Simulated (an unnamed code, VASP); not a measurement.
# PbO in two plane-wave programs, part 3 of 3

Aim: how closely do two programs agree when they are given the same cell, functional and k mesh?

VASP 6.6.1 and the unnamed code.

So far. Step 4 (Side by side): The forces differ by 24 meV/Å r.m.s., which is 11.5 % of the r.m.s. force of 0.21 eV/Å (both taken over all components). Among the levels compared (up to four filled and three empty ones at each point), filled levels agree within 10 meV and empty ones within 27 meV.

The database entry behind the starting cell differs from later determinations by our own check (c about 1 % long), so it need not match the best structure at ambient conditions.

### Step 6. VASP: band structure, PBE0 (continued)

Level of this step: PBE0; plane waves and PAW (Pb_d, O) (VASP).

Numbers of over 12 decimals in the logs are rounded to 6 here.

Parts of OUTCAR (step 6):

```text
 POSITION                                       TOTAL-FORCE (eV/Angst)
 -----------------------------------------------------------------------------------
      1.98000      0.00000      3.86073         0.000000     -0.000000      0.519377
      0.00000      1.98000      1.20927         0.000000      0.000000     -0.519377
      1.98000      1.98000      0.00000         0.000000     -0.000000      0.000000
      0.00000      0.00000      0.00000        -0.000000     -0.000000      0.000000
 -----------------------------------------------------------------------------------
    total drift:                               -0.000003      0.000005     -0.000000

  FREE ENERGIE OF THE ION-ELECTRON SYSTEM (eV)
  ---------------------------------------------------
  free  energy   TOTEN  =       -28.5579314459 eV

  energy  without entropy=      -28.5579314459  energy(sigma->0) =      -28.55793145

[... 2 parts as in an earlier step ...]

[... 1 further part left out ...]
[key lines of the parts left out:]
E-fermi :   4.5109
```

The k-mesh is coarse for unscreened exact exchange, which converges slowly with it.

### Step 7. The unnamed code: band structure, PBE0

The same cell, functional, mesh and smearing now go to the unnamed code, which takes its cutoff from its data sets.

input.yaml reads:

```yaml
crystal:
  lattice:
    - [3.96, 0.0, 0.0]
    - [0.0, 3.96, 0.0]
    - [0.0, 0.0, 5.07]
  atoms:
    - { symbol: Pb, position: [0.5, 0.0, 0.761486] }
    - { symbol: Pb, position: [0.0, 0.5, 0.238514] }
    - { symbol: O, position: [0.5, 0.5, 0.0] }
    - { symbol: O, position: [0.0, 0.0, 0.0] }
hamiltonian:
  xc: pbe0
  pseudopotentials: { kind: paw }
kpoints:
  mp_grid: { grid: [4, 4, 3] }
  band_path:
    path:
      - [0.0, 0.0, 0.0]
      - [0.0, 0.44444, 0.0]
      - [0.33333, 0.5, 0.0]
      - [0.5, 0.5, 0.0]
      - [0.27778, 0.27778, 0.0]
      - [0.0, 0.0, 0.11111]
      - [0.0, 0.0, 0.5]
      - [0.0, 0.44444, 0.5]
      - [0.33333, 0.5, 0.5]
      - [0.27778, 0.27778, 0.5]
      - [0.0, 0.5, 0.11111]
      - [0.5, 0.5, 0.0]
      - [0.5, 0.5, 0.5]
    npoints: 1
scf:
  occupations: { method: gaussian, width: 0.03 }
  n_extra_bands: 8
output:
  forces: true
  stress: true
  eigenvalues: true
  write_density: true
  write_potential: true
  elf: true
  volumetric_format: npy
```

Command:

```bash
$ dft run input.yaml --threads 4 --pin off --max-ram 9216MiB --backend cpu --events-out ev --progress --plain --runs-dir out
```

The log of the run:

```text
[...]
Crystal: 4 atoms, lattice volume = 79.506 Å³
Basis set: ecut = 420 eV, 1577 PW (Γ), exchange–correlation on 54×54×72 points (8 copies of the dense FFT grid, shifted against one another)
Bands: 28, of which v1, the nominal top of the filled ones, is band 20 counted from 1 (19 counted from 0)
Symmetry: 16 space group operations
[...]
k-points: 12 of 48
[...]
--- Band table (eV; the first three rows and the last of 12) ---
  k-point 0: bands = [... 16 lower, 5.4358, 5.5606, 5.5606, 7.7432, 11.6569, 14.8786, 14.9634, 14.9634, ... 4 higher]
  k-point 1: bands = [... 16 lower, 5.4083, 5.5424, 5.5424, 6.8057, 11.3217, 13.5071, 13.5071, 13.9605, ... 4 higher]
  k-point 2: bands = [... 16 lower, 4.6386, 5.1102, 5.2309, 7.3872, 12.7657, 12.8635, 14.8946, 15.3384, ... 4 higher]
  k-point 11: bands = [... 16 lower, 5.2936, 5.2936, 6.2222, 6.2222, 11.5940, 11.5940, 15.1096, 15.1096, ... 4 higher]
[key lines of the parts left out:]
Free energy (F): -24947.693696 eV
Fermi energy:    8.951022 eV
P = ⅓ Tr σ = -0.1252 GPa (-1.252 kbar)
```

The job ended after 38 s (4 threads of Arm Neoverse V2, shared host; peak memory 1.1 GiB).

### Step 8. Side by side

The two programs side by side:

```csv
quantity,unnamed code,VASP,difference
gap over the path points (eV),2.416,2.406,+0.010
```

Forces (eV/Å; atoms numbered as in POSCAR):

```csv
atom,"unnamed code x, y, z","VASP x, y, z"
Pb1,"0.000, 0.000, 0.581","0.000, 0.000, 0.519"
Pb2,"0.000, 0.000, -0.581","0.000, 0.000, -0.519"
O3,"0.000, 0.000, 0.000","0.000, 0.000, 0.000"
O4,"0.000, 0.000, 0.000","0.000, 0.000, 0.000"
```

Levels at points of the path, from each program's valence-band top (eV; 4 filled, then empty):

```csv
k (reciprocal lattice),unnamed code,VASP
0.000 0.000 0.000,-2.31 -2.18 -2.18 0.00 3.91 7.13 7.22,-2.33 -2.19 -2.19 0.00 3.88 7.11 7.21
0.000 0.444 0.000,-3.67 -3.42 -2.40 -1.68 4.73 4.96 8.16,-3.68 -3.44 -2.41 -1.68 4.72 4.95 8.14
0.333 0.500 0.000,-2.27 -2.27 -1.76 -1.76 3.17 3.17 6.85,-2.27 -2.27 -1.78 -1.78 3.16 3.16 6.83
0.500 0.500 0.000,-1.98 -1.98 -1.52 -1.52 2.42 2.42 6.72,-1.98 -1.98 -1.53 -1.53 2.41 2.41 6.70
0.278 0.278 0.000,-3.32 -3.31 -1.73 -0.86 4.07 4.58 6.38,-3.33 -3.32 -1.74 -0.87 4.06 4.57 6.37
0.000 0.000 0.111,-2.31 -2.19 -2.19 -0.10 3.81 6.81 6.81,-2.33 -2.20 -2.20 -0.11 3.77 6.80 6.80
0.000 0.000 0.500,-2.34 -2.21 -2.21 -1.46 3.62 5.49 5.49,-2.36 -2.22 -2.22 -1.47 3.58 5.49 5.49
0.000 0.444 0.500,-3.85 -3.40 -1.36 -1.35 4.14 4.77 7.54,-3.88 -3.42 -1.36 -1.35 4.12 4.75 7.53
0.333 0.500 0.500,-2.18 -2.18 -1.87 -1.87 4.93 4.93 5.89,-2.18 -2.18 -1.88 -1.88 4.92 4.92 5.88
0.278 0.278 0.500,-3.15 -2.02 -1.72 -1.54 4.03 5.03 5.58,-3.16 -2.03 -1.74 -1.54 4.02 5.03 5.56
```

The forces differ by 25 meV/Å r.m.s., which is 11.8 % of the r.m.s. force of 0.21 eV/Å (both taken over all components). Among the levels compared (up to four filled and three empty ones at each point), filled levels agree within 21 meV and empty ones within 44 meV.

### Step 9. What moves the difference

The difference is large enough to ask for its cause, so further runs change the set-up of one program at a time, as the table lists.

```csv
run,r.m.s. force difference (% of the r.m.s. force)
as above,12
"cores kept as stored, as VASP does",11
The unnamed code's larger PAW set (cutoff 900 eV),9.1
norm-conserving potentials (cutoff 1240 eV),42
```

Wall times of the further runs, in the table's order: the unnamed code 37 s, the unnamed code 2.8 min and the unnamed code 2.3 min, on 4 threads of Arm Neoverse V2, shared host.

### Step 10. Results

| Item | Value |
| --- | --- |
| r.m.s. force difference (band structure, HSE06) | 11 % of the r.m.s. force |
| r.m.s. force difference (band structure, PBE0) | 12 % of the r.m.s. force |

The r.m.s. force difference is 12 % of the r.m.s. force (band structure, PBE0), beyond the 3 % picked in this series as the mark of a large difference. For band structure, HSE06: no further run halves the r.m.s. force difference (one raises it to 41 % of the r.m.s. force); only the unnamed code's side was varied. For band structure, PBE0: no further run halves the r.m.s. force difference (one raises it to 42 % of the r.m.s. force); only the unnamed code's side was varied. Differences of this kind measure data sets and numerical settings, not the functional's error against experiment.

[Lines on the potential files, build, host, timing and source positions are cut from VASP's logs without a mark.]

[Logs are printed without paths, hosts, clocks, repeated set-up lines and the standing remarks that a program may print on its own settings, such as how far it seeks lower states.]

[Hosts, paths, dates, database ids (printed as entryN), source tags and the programs' standing remarks are cut or masked in the printed files.]
